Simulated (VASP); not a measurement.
# A few sheets of MoS2 in VASP

Aim: model a few sheets of MoS2 by a slab and find how far its highest filled level lies below the vacuum.

Method: PBE with D3(BJ), no spin polarisation; plane waves and PAW (S, Mo), in VASP 6.6.1.

## (1) Set-up

The cell holds 6 atoms: 4 S and 2 Mo. Its edges and angles: a = 3.169 Å, b = 3.169 Å, c = 24.292 Å, α = 90.0°, β = 90.0°, γ = 120.0°. It derives from MoS2. a few sheets cut from a layered arrangement of the crystal. Vacuum lies along c.

As a file:

```xyz
6
Lattice="3.1690 0.0000 0.0000 -1.5845 2.7444 0.0000 0.0000 0.0000 24.2923" Properties=species:S:1:pos:R:3
S     0.0000    1.8296   16.7923
S     0.0000    1.8296   13.6620
S     1.5845    0.9148   10.6303
S     1.5845    0.9148    7.5000
Mo    1.5845    0.9148   15.2271
Mo    0.0000    1.8296    9.0651
```

## (2) Surface relaxation

All atoms relax at the fixed cell.

File INCAR:

```
SYSTEM = MoS2
PREC = Normal
ENCUT = 300
EDIFF = 1E-05
NELM = 120
ISMEAR = 0
SIGMA = 0.05
LREAL = .FALSE.
ALGO = Fast
GGA = PE
IVDW = 12
NBANDS = 24
LASPH = .TRUE.
LORBIT = 11
LWAVE = .FALSE.
LCHARG = .FALSE.
KPAR = 2
IBRION = 2
NSW = 40
ISIF = 2
EDIFFG = -0.03
POTIM = 0.4
MAXMIX = 40
IDIPOL = 3
LDIPOL = .TRUE.
DIPOL = 0.5 0.5 0.5
```

File POSCAR:

```
MoS2
1.0
    3.1690000000      0.0000000000      0.0000000000
   -1.5845000000      2.7444345050      0.0000000000
    0.0000000000      0.0000000000     24.2922960000
S Mo
4 2
Direct
    0.3333333330      0.6666666670      0.6912601430
    0.3333333330      0.6666666670      0.5624005240
    0.6666666670      0.3333333330      0.4375994760
    0.6666666670      0.3333333330      0.3087398570
    0.6666666670      0.3333333330      0.6268303330
    0.3333333330      0.6666666670      0.3731696670
```

File KPOINTS:

```
Automatic mesh
0
Gamma
9 9 1
0 0 0
```

The projector-augmented-wave data sets are S and Mo (PBE family, release 64).

On the command line:

```console
$ mpirun -np 2 vasp_std
```

The log of the run:

```text
[banner, memory and clock lines left out]
running    2 mpi-ranks, on    1 nodes
 distrk:  each k-point on    1 cores,    2 groups
 distr:  one band on    1 cores,    1 groups

 POSCAR found type information on POSCAR S Mo
 POSCAR found :  2 types and       6 ions
 LDA part: xc-table for (Slater+PW92), standard interpolation
 POSCAR, INCAR and KPOINTS ok, starting setup
 FFT: planning ... GRIDC
 FFT: planning ... GRID_SOFT
 FFT: planning ... GRID
 WAVECAR not read
 entering main loop
       N       E                     dE             d eps       ncg     rms          rms(c)
DAV:   1     0.189685164487E+03    0.18969E+03   -0.10959E+04   576   0.788E+02
DAV:   2    -0.284927476600E+02   -0.21818E+03   -0.21229E+03   856   0.207E+02
DAV:   3    -0.461517193783E+02   -0.17659E+02   -0.17511E+02   760   0.670E+01
DAV:   4    -0.466329143356E+02   -0.48119E+00   -0.47989E+00   832   0.120E+01
DAV:   5    -0.466460001420E+02   -0.13086E-01   -0.13080E-01   752   0.190E+00    0.373E+01
RMM:   6    -0.441464593382E+02    0.24995E+01   -0.15421E+01   600   0.157E+01    0.123E+01
RMM:   7    -0.436407681825E+02    0.50569E+00   -0.32908E+00   579   0.885E+00    0.943E+00
RMM:   8    -0.435307004248E+02    0.11007E+00   -0.13471E+00   579   0.589E+00    0.195E+00
RMM:   9    -0.435284804070E+02    0.22200E-02   -0.24293E-01   605   0.273E+00    0.901E-01
RMM:  10    -0.435273657544E+02    0.11147E-02   -0.53815E-02   668   0.102E+00    0.325E-01
RMM:  11    -0.435266474910E+02    0.71826E-03   -0.77426E-03   620   0.436E-01    0.158E-01
RMM:  12    -0.435267260279E+02   -0.78537E-04   -0.20325E-03   667   0.209E-01    0.789E-02
RMM:  13    -0.435268169320E+02   -0.90904E-04   -0.36691E-04   670   0.930E-02    0.485E-02
RMM:  14    -0.435268756892E+02   -0.58757E-04   -0.16976E-04   602   0.577E-02    0.189E-02
RMM:  15    -0.435269180276E+02   -0.42338E-04   -0.91385E-05   544   0.448E-02    0.187E-02
RMM:  16    -0.435270022001E+02   -0.84172E-04   -0.10428E-04   546   0.399E-02    0.232E-02
RMM:  17    -0.435270055015E+02   -0.33014E-05   -0.17373E-05   374   0.227E-02
   1 F= -.45736124E+02 E0= -.45736124E+02  d E =-.457361E+02
 curvature:   0.00 expect dE= 0.000E+00 dE for cont linesearch  0.000E+00
 trial: gam= 0.00000 g(F)=  0.372E-03 g(S)=  0.000E+00 ort = 0.000E+00 (trialstep = 0.100E+01)
 search vector abs. value=  0.372E-03
 bond charge predicted
       N       E                     dE             d eps       ncg     rms          rms(c)
DAV:   1    -0.435266088914E+02    0.39331E-03   -0.21551E-02   768   0.716E-01    0.113E-01
RMM:   2    -0.435267029956E+02   -0.94104E-04   -0.62736E-04   577   0.151E-01    0.659E-02
RMM:   3    -0.435267119749E+02   -0.89793E-05   -0.14799E-04   581   0.743E-02    0.172E-02
RMM:   4    -0.435267240850E+02   -0.12110E-04   -0.39669E-05   439   0.356E-02    0.185E-02
RMM:   5    -0.435267010492E+02    0.23036E-04   -0.69988E-05   536   0.397E-02    0.210E-02
RMM:   6    -0.435266820636E+02    0.18986E-04   -0.13852E-05   348   0.239E-02    0.121E-02
RMM:   7    -0.435266827115E+02   -0.64796E-06   -0.18190E-05   342   0.192E-02
   2 F= -.45736405E+02 E0= -.45736405E+02  d E =-.280474E-03
 trial-energy change:   -0.000280  1 .order   -0.000234   -0.000372   -0.000097
 step:   1.1630(harm=  1.3542)  dis= 0.00231  next Energy=   -45.736413 (dE=-0.289E-03)
 bond charge predicted
       N       E                     dE             d eps       ncg     rms          rms(c)
DAV:   1    -0.435266305959E+02    0.51468E-04   -0.69699E-04   688   0.128E-01    0.183E-02
RMM:   2    -0.435266358919E+02   -0.52961E-05   -0.22422E-05   346   0.284E-02
   3 F= -.45736456E+02 E0= -.45736456E+02  d E =-.332005E-03
 curvature:  -0.48 expect dE=-0.456E-04 dE for cont linesearch -0.562E-05
 trial: gam= 0.07804 g(F)=  0.949E-04 g(S)=  0.000E+00 ort = 0.659E-04 (trialstep = 0.103E+01)
 search vector abs. value=  0.107E-03
 reached required accuracy - stopping structural energy minimisation
```

Wall time 23 s (2 MPI ranks of Intel Xeon Platinum 8259CL at 2.50GHz (Skylake/Cascade Lake), shared host); peak memory 0.34 GiB.

The logs omit lines about the potential files and the build; timing stands in the text.

Parts of OUTCAR (step 2):

```text
ion  position               nearest neighbor table
   1  0.333  0.667  0.691-   5 2.41   5 2.41   5 2.41
   2  0.333  0.667  0.562-   5 2.41   5 2.41   5 2.41
   3  0.667  0.333  0.438-   6 2.41   6 2.41   6 2.41
   4  0.667  0.333  0.309-   6 2.41   6 2.41   6 2.41
   5  0.667  0.333  0.627-   2 2.41   2 2.41   2 2.41   1 2.41   1 2.41   1 2.41
   6  0.333  0.667  0.373-   3 2.41   3 2.41   3 2.41   4 2.41   4 2.41   4 2.41

  LATTYP: Found a hexagonal cell.
 ALAT       =     3.1690000000
 C/A-ratio  =     7.6656030293

 Subroutine GETGRP returns: Found 12 space group operations
 (whereof 12 operations were pure point group operations)

The static configuration has the point symmetry D_3d.

 Found     12 irreducible k-points:

   k-points           NKPTS =     12   k-points in BZ     NKDIM =     12   number of bands    NBANDS=     24

   dimension x,y,z NGX =    14 NGY =   14 NGZ =  108
   dimension x,y,z NGXF=    28 NGYF=   28 NGZF=  216

   ENCUT  =  300.0 eV  22.05 Ry    4.70 a.u.   4.48  4.48 34.31*2*pi/ulx,y,z

   NELECT =      36.0000    total number of electrons

 k-points in reciprocal lattice and weights: Automatic mesh
   0.00000000  0.00000000  0.00000000       0.012
   0.11111111  0.00000000  0.00000000       0.074
   0.22222222  0.00000000  0.00000000       0.074
   0.33333333  0.00000000  0.00000000       0.074
   0.44444444  0.00000000  0.00000000       0.074
   0.11111111  0.11111111  0.00000000       0.074
   0.22222222  0.11111111  0.00000000       0.148
   0.33333333  0.11111111  0.00000000       0.148
   0.44444444  0.11111111  0.00000000       0.074
   0.22222222  0.22222222  0.00000000       0.074
   0.33333333  0.22222222  0.00000000       0.148
   0.33333333  0.33333333  0.00000000       0.025

 Edisp (eV)   -2.20972

 dipolmoment           0.000000      0.000000     -0.000000 electrons x Angstroem

 average (electrostatic) potential at core
       1 -91.6077       2 -91.6229       3 -91.6229       4 -91.6077       5 -43.7244
       6 -43.7244

 E-fermi :   0.3851

 k-point     1 :       0.0000    0.0000    0.0000
  band No.  band energies     occupation
    ...
     14      -1.7761      2.00000
     15      -1.7761      2.00000
     16      -1.5763      2.00000
     17      -0.5370      2.00000
     18       0.1294      2.00000
     19       2.4897      0.00000
     20       2.4897      0.00000
     21       2.5087      0.00000
     22       2.5088      0.00000
     23       2.6881      0.00000
    ...

 k-point     2 :       0.1111    0.0000    0.0000
  band No.  band energies     occupation
    ...
     14      -2.0549      2.00000
     15      -1.5767      2.00000
     16      -1.1667      2.00000
     17      -0.5860      2.00000
     18      -0.1288      2.00000
     19       2.2700      0.00000
     20       2.2989      0.00000
     21       2.3035      0.00000
     22       2.4458      0.00000
     23       2.4717      0.00000
    ...

 k-point     3 :       0.2222    0.0000    0.0000
  band No.  band energies     occupation
    ...
     14      -2.2075      2.00000
     15      -1.7140      2.00000
     16      -1.3518      2.00000
     17      -0.9413      2.00000
     18      -0.8628      2.00000
     19       1.7343      0.00000
     20       2.0706      0.00000
     21       2.0883      0.00000
     22       2.1992      0.00000
     23       2.4115      0.00000
    ...

 Edisp (eV)   -2.20982

  Total      -1.50137    -1.50137    -0.73797     0.00000     0.00000     0.00000
  in kB     -11.38556   -11.38556    -5.59633     0.00000     0.00000     0.00000
  external pressure =       -9.46 kB  Pullay stress =        0.00 kB

  energy-cutoff  :      300.00
  volume of cell :      211.27
      direct lattice vectors                 reciprocal lattice vectors
     3.169000000  0.000000000  0.000000000     0.315556958  0.182186895  0.000000000
    -1.584500000  2.744434505  0.000000000     0.000000000  0.364373789  0.000000000
     0.000000000  0.000000000 24.292296000     0.000000000  0.000000000  0.041165314

 POSITION                                       TOTAL-FORCE (eV/Angst)
 -----------------------------------------------------------------------------------
     -0.00000      1.82962     16.78999         0.000000     -0.000000     -0.029011
     -0.00000      1.82962     13.66351        -0.000000     -0.000000     -0.019692
      1.58450      0.91481     10.62878         0.000000      0.000000      0.019692
      1.58450      0.91481      7.50231        -0.000000     -0.000000      0.029011
      1.58450      0.91481     15.22571        -0.000000     -0.000000     -0.000756
     -0.00000      1.82962      9.06659        -0.000000      0.000000      0.000756
 -----------------------------------------------------------------------------------
    total drift:                                0.000000     -0.000000     -0.000000

  FREE ENERGIE OF THE ION-ELECTRON SYSTEM (eV)
  ---------------------------------------------------
  free  energy   TOTEN  =       -45.7364561099 eV

  energy  without entropy=      -45.7364561099  energy(sigma->0) =      -45.73645611

 reached required accuracy - stopping structural energy minimisation

 vacuum level on the upper side and lower side of the slab         5.424         5.424

 total charge
# of ion       s       p       d       tot
------------------------------------------
    1        1.364   2.339   0.000   3.703
    2        1.366   2.339   0.000   3.705
    3        1.366   2.339   0.000   3.705
    4        1.364   2.339   0.000   3.703
    5        0.420   0.607   4.450   5.477
    6        0.420   0.607   4.450   5.477
--------------------------------------------------
tot          6.300  10.571   8.900  25.771

[... 3 further parts left out ...]
```

This run has no spin polarisation, although Mo can carry a moment. The gap is read on the k-mesh alone, so it is an upper bound where the band edges lie off the mesh. The data set Mo keeps the semicore shell frozen, which is cheaper and a little less accurate. The run keeps the 12 symmetry operations of its start, so it cannot find a distortion of lower symmetry.

Hardly anything moved in the relaxation; the energy changed by under 0.2 meV an atom.

Numbers from this step:

```yaml
electronic_cycles: 26
electrons: 36
free_energy_toten: -45.74 eV
fermi_energy: 0.3851 eV
metallic: no
dipole_moment: 0, 0, 0 e·Å
gap_on_the_k_mesh: 1.270 eV
least_direct_gap_on_the_k_mesh: 1.685 eV
```

The run ended after 3 ionic steps, 0.000 eV below its first step, once the forces on the free atoms met EDIFFG = -0.03.

(Continued in part 2 of 3.)

[Lines on the potential files, build, host, timing and source positions are cut from VASP's logs without a mark.]

[Logs are printed without paths, hosts, clocks, repeated set-up lines and the standing remarks that a program may print on its own settings, such as how far it seeks lower states.]

[Hosts, paths, dates, database ids (printed as entryN), source tags and the programs' standing remarks are cut or masked in the printed files.]

[Runs that stopped without an error message from VASP are left out.]

[In band tables of VASP the shares of atoms and orbitals are scaled to a sum of 1 inside the atoms' spheres.]
